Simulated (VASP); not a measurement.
# GaPO4: NMR shieldings, part 3 of 3

Wanted: the shieldings and field gradients at the nuclei of GaPO4. The cell has space group I-4, a computed entry that need not be the common form of this compound. The start is a computed cell from the Materials Project.

VASP 6.6.1, plane waves and PAW; the level of theory is named at each step.

So far, gap on the k-mesh (eV): step 2 (ground state) 4.72.

## Step 3: Shielding tensors (continued)

Level of this step: chemical shifts by linear response (GIPAW), LDA; plane waves and PAW (Ga_d, P, O) (VASP).

From OUTCAR (step 3):

```text
The static configuration has the point symmetry S_4 .

 Found     36 irreducible k-points:

   ENCUT  =  560.0 eV  41.16 Ry    6.42 a.u.   9.79  9.79  9.79*2*pi/ulx,y,z

   NELECT =      42.0000    total number of electrons

  Total       -1.1253396     -1.1253396     -1.0856259     -0.0000000      0.0000000      0.0000000
  in kB      -20.2650171    -20.2650171    -19.5498554     -0.0000007      0.0000000      0.0000000
  external PRESSURE =     -20.0266298 kB  Pullay stress =       0.0000000 kB

  energy-cutoff  :      560.00
  volume of cell :       88.97
      direct lattice vectors                 reciprocal lattice vectors
    -2.449368909  2.449368909  3.707480155     0.000000000  0.204134215  0.134862489
     2.449368909 -2.449368909  3.707480155     0.204134215  0.000000000  0.134862489
     2.449368909  2.449368909 -3.707480155     0.204134215  0.204134215  0.000000000

 POSITION                                       TOTAL-FORCE (eV/Angst)
 -----------------------------------------------------------------------------------
      0.00000      0.00000      0.00000         0.000000      0.000000     -0.000000
      2.44937      0.00000      1.85374         0.000000      0.000000      0.000000
     -1.07808      1.77630      4.70820        -0.201762      0.120284     -0.138002
      3.52745      0.67307      1.00072         0.201762     -0.120284     -0.138002
      0.67307      1.37128     -1.00072        -0.120284     -0.201762      0.138002
      1.77630      1.07808      2.70676         0.120284      0.201762      0.138002
 -----------------------------------------------------------------------------------
    total drift:                                0.000003      0.000004      0.000003

 Electric field gradients after diagonalization (V/A^2)
 (convention: |V_zz| > |V_xx| > |V_yy|)
----------------------------------------------------------------------
 ion       V_xx      V_yy      V_zz     asymmetry (V_yy - V_xx)/ V_zz
----------------------------------------------------------------------
   1      -2.900    -2.893     5.793       0.001
   2       0.575     0.574    -1.150       0.001
   3     -73.802   -32.094   105.896       0.394
   4     -73.803   -32.093   105.896       0.394
   5     -73.803   -32.093   105.896       0.394
   6     -73.802   -32.094   105.896       0.394
----------------------------------------------------------------------

  ORBITAL MAGNETIC SUSCEPTIBILITY, excluding core contribution
 -------------------------------------------------------------
  Approximate magnetic susceptibility, pGv (10^-6 cm^3/mole)
     1        -43.338890          0.310680          0.000000
     2         -0.310680        -43.338890          0.000000
     3          0.000000          0.000000        -43.774112
 -------------------------------------------------------------
  Approximate magnetic susceptibility, vGv (10^-6 cm^3/mole)
     1        -41.434341         -0.004825          0.000000
     2          0.004825        -41.434341          0.000000
     3          0.000000          0.000000        -42.030320

  CSA tensor (J. Mason, Solid State Nucl. Magn. Reson. 2, 285 (1993))
  for chemical shielding  (including the isotropic core contribution)

  BDIR labels direction of applied magnetic field (i.e. B0)
  For BDIR==1, B0 along x-axis, etc.
  Induced field listed along cartesian directions for each BDIR
 ------------------------------------------------------------------------------------------
                 EXCLUDING G=0 CONTRIBUTION              INCLUDING G=0 CONTRIBUTION
 ------------------------------------------------------------------------------------------
  ion  BDIR            X           Y           Z                X           Y           Z
          (   iso_shield        span        skew ) (   iso_shield        span        skew )
 ------------------------------------------------------------------------------------------
    1     1    1544.6313    -34.6054     -0.0000        1552.3400    -34.6540     -0.0000
          2      34.6054   1544.6313      0.0000          34.6540   1552.3400     -0.0000
          3       0.0000     -0.0000   1528.9024           0.0000     -0.0000   1536.6792
          (    1539.3883     15.7289     -1.0000 ) (    1547.1198     15.6608     -1.0000 )

    2     1     279.5084     30.5752     -0.0000         287.2171     30.5266     -0.0000
          2     -30.5752    279.5084      0.0000         -30.5266    287.2171     -0.0000
          3       0.0000      0.0000    289.9230           0.0000      0.0000    297.6998
          (     282.9799     10.4146      1.0000 ) (     290.7114     10.4827      1.0000 )

    3     1     191.5024     15.1336     33.7615         199.2112     15.0850     33.7615
          2      23.0554    164.9680     21.8831          23.1040    172.6768     21.8831
          3      30.5688     18.7093    179.7909          30.5688     18.7093    187.5677
          (     178.7538     80.1277      0.8459 ) (     186.4852     80.1171      0.8466 )

    4     1     191.5024     15.1336    -33.7615         199.2112     15.0850    -33.7615
          2      23.0554    164.9680    -21.8831          23.1040    172.6768    -21.8831
          3     -30.5688    -18.7093    179.7909         -30.5688    -18.7093    187.5677
          (     178.7538     80.1277      0.8459 ) (     186.4852     80.1171      0.8466 )

    5     1     164.9680    -23.0554     21.8831         172.6768    -23.1040     21.8831
          2     -15.1336    191.5024    -33.7615         -15.0850    199.2112    -33.7615
          3      18.7093    -30.5688    179.7909          18.7093    -30.5688    187.5677
          (     178.7538     80.1277      0.8459 ) (     186.4852     80.1171      0.8466 )

    6     1     164.9680    -23.0554    -21.8831         172.6768    -23.1040    -21.8831
          2     -15.1336    191.5024     33.7615         -15.0850    199.2112     33.7615
          3     -18.7093     30.5688    179.7909         -18.7093     30.5688    187.5677
          (     178.7538     80.1277      0.8459 ) (     186.4852     80.1171      0.8466 )
 ------------------------------------------------------------------------------------------

[... 6 parts as in an earlier step ...]

[... 1 further part left out ...]
```

The atoms bear forces, and field gradients depend strongly on their positions.

Numbers from this step:

| Property | Result |
| --- | --- |
| free energy (TOTEN) | -45.40 eV |
| Fermi energy | -0.6968 eV |
| pressure | -2.003 GPa |
| least direct gap on the k-mesh | 4.989 eV |

Valence and core; the G = 0 term is that of a spherical sample. NMR shielding, by row:

```tsv
atom	isotropic shielding (ppm)	span (ppm)	skew	isotropic shielding without the G = 0 term (ppm)
Ga1	1547	15.66	-1	1539
P2	290.7	10.48	1	283
O3	186.5	80.12	0.8466	178.8
O4	186.5	80.12	0.8466	178.8
O5	186.5	80.12	0.8466	178.8
O6	186.5	80.12	0.8466	178.8
```

Ordered as |Vzz| ≥ |Vxx| ≥ |Vyy|, the program's way. Electric field gradients, by row:

```tsv
atom	Vxx (V/Å²)	Vyy (V/Å²)	Vzz (V/Å²)	asymmetry
Ga1	-2.9	-2.893	5.793	0.001
P2	0.575	0.574	-1.15	0.001
O3	-73.8	-32.09	105.9	0.394
O4	-73.8	-32.09	105.9	0.394
O5	-73.8	-32.09	105.9	0.394
O6	-73.8	-32.09	105.9	0.394
```

## Step 4: Results

```json
{
 "Ga, isotropic shielding": "1547.1 ppm",
 "P, isotropic shielding": "290.7 ppm",
 "O, isotropic shielding": "186.5 ppm"
}
```

**Reading.** At LDA the isotropic shieldings are Ga 1547.1 ppm; P 290.7 ppm; O 186.5 ppm. The widest tensor is that of O3, with a span (largest less smallest principal value) of 80.1 ppm. The largest field gradient is Vzz = 106 V/Å² at O3. Shifts were not obtained, since a shift is the shielding of a reference compound, computed alike, less these values. The G = 0 term is the part set by the sample's shape, taken here for a sphere. No finer mesh was run, so convergence in it isn't shown. VASP's guide advises NLSPLINE for shieldings, which this input doesn't set; the effect wasn't tested. The cell has space group I-4, a computed entry that need not be the common form of this compound. The atoms weren't relaxed and carry forces of up to 0.27 eV/Å at LDA in the first shielding run, so the numbers belong to the given coordinates, and a relaxation would change them.

Wall times of the underlying runs (VASP, LDA, GaPO4, 6 atoms, k-mesh 6×6×6), all on 4 MPI ranks of Intel Xeon Platinum 8259CL at 2.50GHz (Skylake/Cascade Lake), shared host:

| run | cutoff | wall time |
| --- | --- | --- |
| SCF | 520 eV | 26 s |
| NMR shieldings and field gradients | 560 eV | 15 min |

[Lines on the potential files, build, host, timing and source positions are cut from VASP's logs without a mark.]

[Logs are printed without paths, hosts, clocks, repeated set-up lines and the standing remarks that a program may print on its own settings, such as how far it seeks lower states.]

[Hosts, paths, dates, database ids (printed as entryN), source tags and the programs' standing remarks are cut or masked in the printed files.]
